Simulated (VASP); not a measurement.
# YSi2 (P6/mmm) in VASP: notebook, part 2 of 2

VASP 6.6.1.

## (3) Single point, PBEsol (15.62 Å³/atom)

INCAR reads:

```
SYSTEM = YSi2
ALGO = Normal
EDIFF = 1E-6
ENCUT = 520
GGA = PS
ISIF = 2
ISMEAR = 1
LASPH = .TRUE.
LCHARG = .TRUE.
LELF = .TRUE.
LREAL = .FALSE.
LVHAR = .TRUE.
LWAVE = .FALSE.
NBANDS = 16
NELM = 60
PREC = Accurate
SIGMA = 0.35
```

KPOINTS reads:

```
k-points
0
G
  12 12 12
  0 0 0
```

POSCAR reads:

```
YSi2
1.0
    3.9902599910      0.0000000000      0.0000000000
   -1.9951299955      3.4556665199      0.0000000000
    0.0000000000      0.0000000000      3.3977063823
Y Si
1 2
Direct
    0.0000000000      0.0000000000      0.0000000000
    0.3333333333      0.6666666667      0.5000000000
    0.6666666667      0.3333333333      0.5000000000
```

Potentials or basis: VASP PAW PBE potentials, release 64 (Y_sv, Si).

Run with:

```sh
> cat potpaw_PBE.64/Y_sv/POTCAR potpaw_PBE.64/Si/POTCAR > POTCAR
> mpirun -np 1 vasp_std > vasp.out
```

OUTCAR:

```text
SYSTEM = YSi2
   EDIFF = 1E-6
   ENCUT = 520
   GGA = PS
   ISIF = 2
   ISMEAR = 1
   LASPH = .TRUE.
   LREAL = .FALSE.
   NELM = 60
   PREC = Accurate

 ion  position               nearest neighbor table
   1  0.000  0.000  0.000-   2 2.86   3 2.86   2 2.86   3 2.86   2 2.86   2 2.86   3 2.86   3 2.86
                             3 2.86   3 2.86   2 2.86   2 2.86
   2  0.333  0.667  0.500-   3 2.30   3 2.30   3 2.30   1 2.86   1 2.86   1 2.86   1 2.86   1 2.86
                             1 2.86
   3  0.667  0.333  0.500-   2 2.30   2 2.30   2 2.30   1 2.86   1 2.86   1 2.86   1 2.86   1 2.86
                             1 2.86

  LATTYP: Found a hexagonal cell.
 ALAT       =     3.9902599910
 C/A-ratio  =     0.8515000000

  Lattice vectors:

 A1 = (   3.9902599910,   0.0000000000,   0.0000000000)
 A2 = (  -1.9951299955,   3.4556665199,   0.0000000000)
 A3 = (   0.0000000000,   0.0000000000,   3.3977063823)

Analysis of symmetry for initial positions (statically):
=====================================================================
 Subroutine PRICEL returns:
 Original cell was already a primitive cell.

 Routine SETGRP: Setting up the symmetry group for a
 hexagonal supercell.

 Subroutine GETGRP returns: Found 24 space group operations
 (whereof 24 operations were pure point group operations)
[... 165 lines left out ...]
  energy without entropy =      -19.55420778  energy(sigma->0) =      -19.55767727

 E-fermi :   8.9426     XC(G=0): -11.5573

 val. band max:        8.9393938863   @ k =   0.3333   0.0833   0.2500
 cond. band min:       8.9453225304   @ k =   0.2500   0.0000   0.3333
 fundamental gap:      0.0059286441
 Fermi energy:         8.9426286085

 k-point     1 :       0.0000    0.0000    0.0000
  band No.  band energies     occupation
      1     -32.9059      2.00000
      2     -13.0826      2.00000
      3     -13.0826      2.00000
      4     -12.8705      2.00000
      5      -4.0275      2.00000
      6       4.4609      2.00000
[... 433 lines left out ...]
      3     -13.1277      2.00000
      4     -12.8931      2.00000
      5      -2.4140      2.00000
      6       0.9953      2.00000
[... 8 lines left out ...]
     15      14.4399     -0.00000
     16      14.7587     -0.00000

 [... further k-points ...]
[... 5 lines left out ...]
  --------------------------------------------------------------------------------------
  -------------------------------------------------------------------------------------
  Total        5.1399031      5.1399031      7.8467771      0.0000000      0.0000000      0.0000000
  in kB      175.7707675    175.7707675    268.3385283      0.0000000      0.0000000      0.0000000
  external PRESSURE =     206.6266878 kB  Pullay stress =       0.0000000 kB

 VOLUME and BASIS-vectors are now :
 -----------------------------------------------------------------------------
  energy-cutoff  :      520.00
  volume of cell :       46.85
      direct lattice vectors                 reciprocal lattice vectors
     3.990259991  0.000000000  0.000000000     0.250610236  0.144689887  0.000000000
    -1.995129995  3.455666520  0.000000000     0.000000000  0.289379775  0.000000000
     0.000000000  0.000000000  3.397706382     0.000000000  0.000000000  0.294316191

 POSITION                                       TOTAL-FORCE (eV/Angst)
 -----------------------------------------------------------------------------------
      0.00000      0.00000      0.00000         0.000000      0.000000      0.000000
     -0.00000      2.30378      1.69885        -0.000000      0.000000      0.000000
      1.99513      1.15189      1.69885         0.000000     -0.000000     -0.000000
 -----------------------------------------------------------------------------------
    total drift:                                0.000000     -0.000000      0.000000

  FREE ENERGIE OF THE ION-ELECTRON SYSTEM (eV)
  ---------------------------------------------------
  free  energy   TOTEN  =       -19.5594120119 eV

  energy  without entropy=      -19.5542077770  energy(sigma->0) =      -19.55767727
```

OSZICAR:

```text
N       E                     dE             d eps       ncg     rms          rms(c)
DAV:   1     0.482093764771E+02    0.48209E+02   -0.90289E+03  4256   0.109E+03
DAV:   2    -0.179894120696E+02   -0.66199E+02   -0.64356E+02  5616   0.211E+02
DAV:   3    -0.201764488943E+02   -0.21870E+01   -0.21686E+01  6280   0.285E+01
DAV:   4    -0.202217116941E+02   -0.45263E-01   -0.45254E-01  5432   0.396E+00
DAV:   5    -0.202229417041E+02   -0.12300E-02   -0.12300E-02  6264   0.503E-01    0.383E+01
DAV:   6    -0.196380352484E+02    0.58491E+00   -0.98288E-01  5400   0.583E+00    0.250E+01
DAV:   7    -0.195931728872E+02    0.44862E-01   -0.90642E-01  6616   0.519E+00    0.322E+00
DAV:   8    -0.195613315556E+02    0.31841E-01   -0.27241E-01  4936   0.313E+00    0.450E-01
DAV:   9    -0.195596381265E+02    0.16934E-02   -0.24340E-02  4952   0.994E-01    0.236E-01
DAV:  10    -0.195594223832E+02    0.21574E-03   -0.89959E-04  5616   0.220E-01    0.181E-01
DAV:  11    -0.195594144434E+02    0.79398E-05   -0.26756E-04  6104   0.103E-01    0.801E-02
DAV:  12    -0.195594124177E+02    0.20257E-05   -0.22028E-05  4976   0.380E-02    0.195E-02
DAV:  13    -0.195594120119E+02    0.40583E-06   -0.23382E-06  4520   0.105E-02
   1 F= -.19559412E+02 E0= -.19557677E+02  d E =-.520423E-02
```

stdout:

```text
POSCAR found type information on POSCAR Y Si
 POSCAR found :  2 types and       3 ions
 scaLAPACK will be used
 -----------------------------------------------------------------------------
|                                                                             |
|                                                                             |
|     You enforced a specific xc type in the INCAR file but a different       |
|     I HOPE YOU KNOW WHAT YOU ARE DOING!                                     |
|                                                                             |
 -----------------------------------------------------------------------------

 LDA part: xc-table for (Slater+PW92), standard interpolation
 POSCAR, INCAR and KPOINTS ok, starting setup
 FFT: planning ... GRIDC
 FFT: planning ... GRID_SOFT
 FFT: planning ... GRID
 WAVECAR not read
 entering main loop
```

It took 44 s on 1 thread of Intel Xeon 6975P-C (Granite Rapids), shared host; peak memory 0.26 GiB.

What came out:

```yaml
Free_energy: -19.5594 eV
Pressure: 20.7 GPa
Band_gap_on_the_k_mesh: zero (an odd number of electrons rules out a gap without spin polarisation)
```

Caveat: the cell stands under pressure; so wide a smearing shifts energies and pressures; the PAW data sets were made with another functional, which shifts forces and pressure a little.

## (4) Single point, PBEsol (15.62 Å³/atom)

INCAR reads:

```
  ALGO = Normal
  EDIFF = 1E-6
  ENCUT = 520
  GGA = PS
  ISIF = 2
  ISMEAR = 1
  LASPH = True
  LCHARG = False
  LREAL = False
  LWAVE = False
  NBANDS = 16
  NELM = 100
  PREC = Accurate
  SIGMA = 0.35
```

KPOINTS reads:

```
k-points
0
Gamma
  12 12 12
```

POSCAR reads:

```
YSi2
1.0
    3.7192866572      0.0000000000      0.0000000000
   -1.8596433286      3.2209967291      0.0000000000
    0.0000000000      0.0000000000      3.9108299200
Y Si
1 2
Direct
    0.0000000000      0.0000000000      0.0000000000
    0.3333333333      0.6666666667      0.5000000000
    0.6666666667      0.3333333333      0.5000000000
```

Potentials or basis: VASP PAW PBE potentials, release 64 (Y_sv, Si).

Run with:

```sh
> cat potpaw_PBE.64/Y_sv/POTCAR potpaw_PBE.64/Si/POTCAR > POTCAR
> mpirun -np 1 vasp_std > vasp.out
```

OUTCAR:

```text
EDIFF = 1E-6
   ENCUT = 520
   GGA = PS
   ISIF = 2
   ISMEAR = 1
   LASPH = True
   LREAL = False
   NELM = 100
   PREC = Accurate

 ion  position               nearest neighbor table
   1  0.000  0.000  0.000-   2 2.90   3 2.90   2 2.90   3 2.90   3 2.90   3 2.90   2 2.90   2 2.90
                             3 2.90   3 2.90   2 2.90   2 2.90
   2  0.333  0.667  0.500-   3 2.15   3 2.15   3 2.15   1 2.90   1 2.90   1 2.90   1 2.90   1 2.90
                             1 2.90
   3  0.667  0.333  0.500-   2 2.15   2 2.15   2 2.15   1 2.90   1 2.90   1 2.90   1 2.90   1 2.90
                             1 2.90

  LATTYP: Found a hexagonal cell.
 ALAT       =     3.7192866572
 C/A-ratio  =     1.0515000000

  Lattice vectors:

 A1 = (   3.7192866572,   0.0000000000,   0.0000000000)
 A2 = (  -1.8596433286,   3.2209967291,   0.0000000000)
 A3 = (   0.0000000000,   0.0000000000,   3.9108299200)

Analysis of symmetry for initial positions (statically):
=====================================================================
 Subroutine PRICEL returns:
 Original cell was already a primitive cell.

 Routine SETGRP: Setting up the symmetry group for a
 hexagonal supercell.

 Subroutine GETGRP returns: Found 24 space group operations
 (whereof 24 operations were pure point group operations)
 out of a pool of 24 trial point group operations.

The static configuration has the point symmetry D_6h.

Analysis of symmetry for dynamics (positions and initial velocities):
=====================================================================
 Subroutine PRICEL returns:
 Original cell was already a primitive cell.

 Routine SETGRP: Setting up the symmetry group for a
 hexagonal supercell.

 Subroutine GETGRP returns: Found 24 space group operations
 (whereof 24 operations were pure point group operations)
 out of a pool of 24 trial point group operations.

The dynamic configuration has the point symmetry D_6h.

 Subroutine INISYM returns: Found 24 space group operations
 (whereof 24 operations are pure point group operations),
 and found     1 'primitive' translations

----------------------------------------------------------------------------------------

                                     Primitive cell

  volume of cell :      46.8510

  direct lattice vectors                    reciprocal lattice vectors
     3.719286657  0.000000000  0.000000000     0.268868762  0.155231452  0.000000000
    -1.859643329  3.220996729  0.000000000     0.000000000  0.310462905  0.000000000
     0.000000000  0.000000000  3.910829920     0.000000000  0.000000000  0.255700202

  length of vectors
     3.719286657  3.719286657  3.910829920     0.310462905  0.310462905  0.255700202

  position of ions in fractional coordinates (direct lattice)
     0.000000000  0.000000000  0.000000000
     0.333333333  0.666666667  0.500000000
     0.666666667  0.333333333  0.500000000

  ion indices of the primitive-cell ions
   primitive index   ion index
                 1           1
                 2           2
                 3           3

----------------------------------------------------------------------------------------

 KPOINTS: k-points

Automatic generation of k-mesh.
 Grid dimensions read from file:
 generate k-points for:   12   12   12

 Generating k-lattice:

  Cartesian coordinates                     Fractional coordinates (reciprocal lattice)
     0.022405730  0.012935954  0.000000000     0.083333333  0.000000000  0.000000000
     0.000000000  0.025871909  0.000000000     0.000000000  0.083333333  0.000000000
     0.000000000  0.000000000  0.021308350     0.000000000  0.000000000  0.083333333

  Length of vectors
     0.025871909  0.025871909  0.021308350

  Shift w.r.t. Gamma in fractional coordinates (k-lattice)
     0.000000000  0.000000000  0.000000000

 Subroutine IBZKPT returns following result:
 ===========================================

 Found    133 irreducible k-points:

 Following reciprocal coordinates:
            Coordinates               Weight
  0.000000  0.000000  0.000000      1.000000
  0.083333 -0.000000  0.000000      6.000000
  0.166667  0.000000  0.000000      6.000000
  0.250000  0.000000  0.000000      6.000000
  0.333333  0.000000  0.000000      6.000000
  0.416667  0.000000  0.000000      6.000000
[... 16 lines left out ...]
  0.250000  0.000000  0.083333     12.000000
  0.333333  0.000000  0.083333     12.000000
 [... further k-points ...]
   k-points           NKPTS =    133   k-points in BZ     NKDIM =    133   number of bands    NBANDS=     16
   number of dos      NEDOS =    301   number of ions     NIONS =      3
   total plane-waves  NPLWV =  23520
   dimension x,y,z NGX =    28 NGY =   28 NGZ =   30
   dimension x,y,z NGXF=    56 NGYF=   56 NGZF=   60
   ions per type =               1   2
   NGX,Y,Z   is equivalent  to a cutoff of  12.52, 12.52, 12.75 a.u.
   NGXF,Y,Z  is equivalent  to a cutoff of  25.03, 25.03, 25.51 a.u.
 SYSTEM =  unknown system
   PREC   = accura    normal or accurate (medium, high low for compatibility)
   ISTART =      0    job   : 0-new  1-cont  2-samecut
   ICHARG =      2    charge: 1-file 2-atom 10-const
   ISPIN  =      1    spin polarized calculation?
   LNONCOLLINEAR =      F non collinear calculations
   LSORBIT =      F    spin-orbit coupling
   LASPH  =      T    aspherical Exc in radial PAW
   ENCUT  =  520.0 eV  38.22 Ry    6.18 a.u.   6.92  6.92  7.27*2*pi/ulx,y,z
   NELM   =    100;   NELMIN=  2; NELMDL= -5     # of ELM steps
   EDIFF  = 0.1E-05   stopping-criterion for ELM
   LREAL  =      F    real-space projection
   EDIFFG = 0.1E-04   stopping-criterion for IOM
   NSW    =      0    number of steps for IOM
   IBRION =     -1    ionic relax: 0-MD 1-quasi-New 2-CG
   NFREE  =      0    steps in history (QN), initial steepest desc. (CG)
   ISIF   =      2    stress and relaxation
   ISYM   =      2    0-nonsym 1-usesym 2-fastsym
   POTIM  = 0.5000    time-step for ionic-motion
   TEBEG  =    0.0;   TEEND  =   0.0 temperature during run
   PSTRESS=    0.0 pullay stress
   NELECT =      19.0000    total number of electrons
   NUPDOWN=      -1.0000    fix difference up-down
   EMIN   =  10.00;   EMAX   =-10.00  energy-range for DOS
   EFERMI =   0.00;   METHOD = LEGACY
   ISMEAR =     1;   SIGMA  =   0.35  broadening in eV -4-tet -1-fermi 0-gaus
   EFERMI_NEDOS =   21; number of points for ismear=-14 and -15
   IALGO  =     38    algorithm
   IMIX   =      4    mixing-type and parameters
     AMIX     =   0.40;   BMIX     =  1.00
     AMIX_MAG =   1.60;   BMIX_MAG =  1.00
  volume/ion in A,a.u.               =      15.62       105.39
  Fermi-wavevector in a.u.,A,eV,Ry     =   1.211769  2.289911 19.978570  1.468383
  Thomas-Fermi vector in A             =   2.347274
   LORBIT       =      0    0 simple, 1 ext, 2 COOP (PROOUT), +10 PAW based schemes
   GGA     = PS    functional components
   LHFCALC =     F    Hartree Fock is set to
   AEXX    =    0.0000 exact exchange contribution
   IVDW    =     0    specifies the selected vdW correction
   LEPSILON=     F    determine dielectric tensor
   LRPA    =     F    only Hartree local field effects (RPA)
 non-spin polarized calculation
 Methfessel and Paxton  Order N= 1 SIGMA  =   0.35
  energy-cutoff  :      520.00
  volume of cell :       46.85
 maximum number of plane-waves:      1282
 NGX is ok and might be reduce to    28
   NGX = 13   NGY = 13   NGZ = 15

 number of electron      19.0000000 magnetization

 Free energy of the ion-electron system (eV)
  ---------------------------------------------------
  ext. energy  EPLUGINS =         0.00000000
  ---------------------------------------------------
  free energy    TOTEN  =       -19.35006185 eV

  energy without entropy =      -19.34228834  energy(sigma->0) =      -19.34747068

 E-fermi :   8.9712     XC(G=0): -11.5049

 val. band max:        8.9558240267   @ k =   0.4167   0.0833   0.4167
 cond. band min:       8.9817095857   @ k =   0.4167   0.1667   0.1667
 fundamental gap:      0.0258855590
 Fermi energy:         8.9711767088

 k-point     1 :       0.0000    0.0000    0.0000
  band No.  band energies     occupation
      1     -33.0620      2.00000
      2     -13.2921      2.00000
      3     -13.0621      2.00000
      4     -13.0621      2.00000
      5      -4.5729      2.00000
      6       5.2867      2.00000
[... 8 lines left out ...]
     15      12.9213     -0.00000
     16      12.9213     -0.00000
[... 419 lines left out ...]
 k-point    24 :       0.3333    0.0000    0.0833
  band No.  band energies     occupation
      1     -33.0350      2.00000
      2     -13.4134      2.00000
      3     -13.2490      2.00000
      4     -13.1353      2.00000
      5      -2.8754      2.00000
      6       1.2172      2.00000
[... 8 lines left out ...]
     15      14.9813     -0.00000
     16      15.5882     -0.00000

 [... further k-points ...]
[... 5 lines left out ...]
  --------------------------------------------------------------------------------------
  -------------------------------------------------------------------------------------
  Total       10.4873594     10.4873594      3.7839914      0.0000000      0.0000000     -0.0000000
  in kB      358.6392938    358.6392938    129.4022585      0.0000000      0.0000000     -0.0000000
  external PRESSURE =     282.2269487 kB  Pullay stress =       0.0000000 kB

 VOLUME and BASIS-vectors are now :
 -----------------------------------------------------------------------------
  energy-cutoff  :      520.00
  volume of cell :       46.85
      direct lattice vectors                 reciprocal lattice vectors
     3.719286657  0.000000000  0.000000000     0.268868762  0.155231452  0.000000000
    -1.859643329  3.220996729  0.000000000     0.000000000  0.310462905  0.000000000
     0.000000000  0.000000000  3.910829920     0.000000000  0.000000000  0.255700202

 POSITION                                       TOTAL-FORCE (eV/Angst)
 -----------------------------------------------------------------------------------
      0.00000      0.00000      0.00000         0.000000      0.000000      0.000000
     -0.00000      2.14733      1.95541         0.000000     -0.000000      0.000000
      1.85964      1.07367      1.95541        -0.000000      0.000000     -0.000000
 -----------------------------------------------------------------------------------
    total drift:                               -0.000000      0.000000      0.000000

  FREE ENERGIE OF THE ION-ELECTRON SYSTEM (eV)
  ---------------------------------------------------
  free  energy   TOTEN  =       -19.3500618529 eV

  energy  without entropy=      -19.3422883447  energy(sigma->0) =      -19.34747068
```

OSZICAR:

```text
N       E                     dE             d eps       ncg     rms          rms(c)
DAV:   1     0.489903244949E+02    0.48990E+02   -0.90578E+03  4264   0.109E+03
DAV:   2    -0.180919815925E+02   -0.67082E+02   -0.65420E+02  5672   0.210E+02
DAV:   3    -0.203361634741E+02   -0.22442E+01   -0.22299E+01  6312   0.291E+01
DAV:   4    -0.203832401889E+02   -0.47077E-01   -0.47066E-01  5432   0.406E+00
DAV:   5    -0.203844623714E+02   -0.12222E-02   -0.12222E-02  6192   0.497E-01    0.345E+01
DAV:   6    -0.194443737582E+02    0.94009E+00   -0.19117E+00  5312   0.723E+00    0.234E+01
DAV:   7    -0.193926506029E+02    0.51723E-01   -0.11291E+00  6344   0.558E+00    0.470E+00
DAV:   8    -0.193541094652E+02    0.38541E-01   -0.40511E-01  5024   0.347E+00    0.552E-01
DAV:   9    -0.193505144171E+02    0.35950E-02   -0.37689E-02  4760   0.109E+00    0.254E-01
DAV:  10    -0.193500538941E+02    0.46052E-03   -0.20506E-03  5392   0.301E-01    0.225E-01
DAV:  11    -0.193500692720E+02   -0.15378E-04   -0.17634E-04  5328   0.961E-02    0.936E-02
DAV:  12    -0.193500619385E+02    0.73336E-05   -0.21691E-05  5520   0.316E-02    0.171E-02
DAV:  13    -0.193500618529E+02    0.85600E-07   -0.37015E-06  5496   0.119E-02
   1 F= -.19350062E+02 E0= -.19347471E+02  d E =-.777351E-02
```

It took 39 s on 1 thread of Intel Xeon 6975P-C (Granite Rapids), shared host; peak memory 0.25 GiB.

Results:

| Item | Value |
| --- | --- |
| Free energy | -19.3501 eV |
| Pressure | 28.2 GPa |
| Band gap on the k mesh | zero (an odd number of electrons rules out a gap without spin polarisation) |

Levels at points of the mesh, in eV from the Fermi level:
```tsv
k point	band 5	band 6	band 7	band 8	band 9	band 10	band 11	band 12	band 13	band 14
(0.00, 0.00, 0.00)	-13.54	-3.68	-3.68	-2.98	-2.34	0.49	1.21	1.21	2.75	2.75
(0.50, 0.00, 0.00)	-10.38	-9.68	-4.29	-3.54	-3.10	0.60	1.24	2.86	3.08	3.99
(0.00, 0.00, 0.50)	-12.16	-6.97	-2.75	-2.75	-1.30	-1.30	0.45	0.45	2.00	2.74
(0.50, 0.00, 0.50)	-10.99	-8.40	-5.17	-3.99	-3.35	-0.15	3.29	4.61	4.61	4.82
```

Caveat: the cell stands under pressure; so wide a smearing shifts energies and pressures; the PAW data sets were made with another functional, which shifts forces and pressure a little.

## (5) Summary

```csv
cell,gap on the mesh (eV),pressure (GPa)
"a = 3.757, b = 3.757, c = 3.833 Å, angles 90.0, 90.0, 120.0°, 3 atoms",none,26.6
"a = 3.990, b = 3.990, c = 3.398 Å, angles 90.0, 90.0, 120.0°, 3 atoms",none,20.7
"a = 3.719, b = 3.719, c = 3.911 Å, angles 90.0, 90.0, 120.0°, 3 atoms",none,28.2
```

Alike in all rows: task single point; level PBEsol; potentials or basis VASP PAW PBE potentials, release 64 (Y_sv, Si); no spin polarisation; k mesh 12 × 12 × 12; cutoff (eV) 520; smearing methfessel-paxton 0.35 eV.

Caveats: the cell stands under pressure; so wide a smearing shifts energies and pressures; the PAW data sets were made with another functional, which shifts forces and pressure a little.

Absolute energies hang on the potentials; compare differences alone.
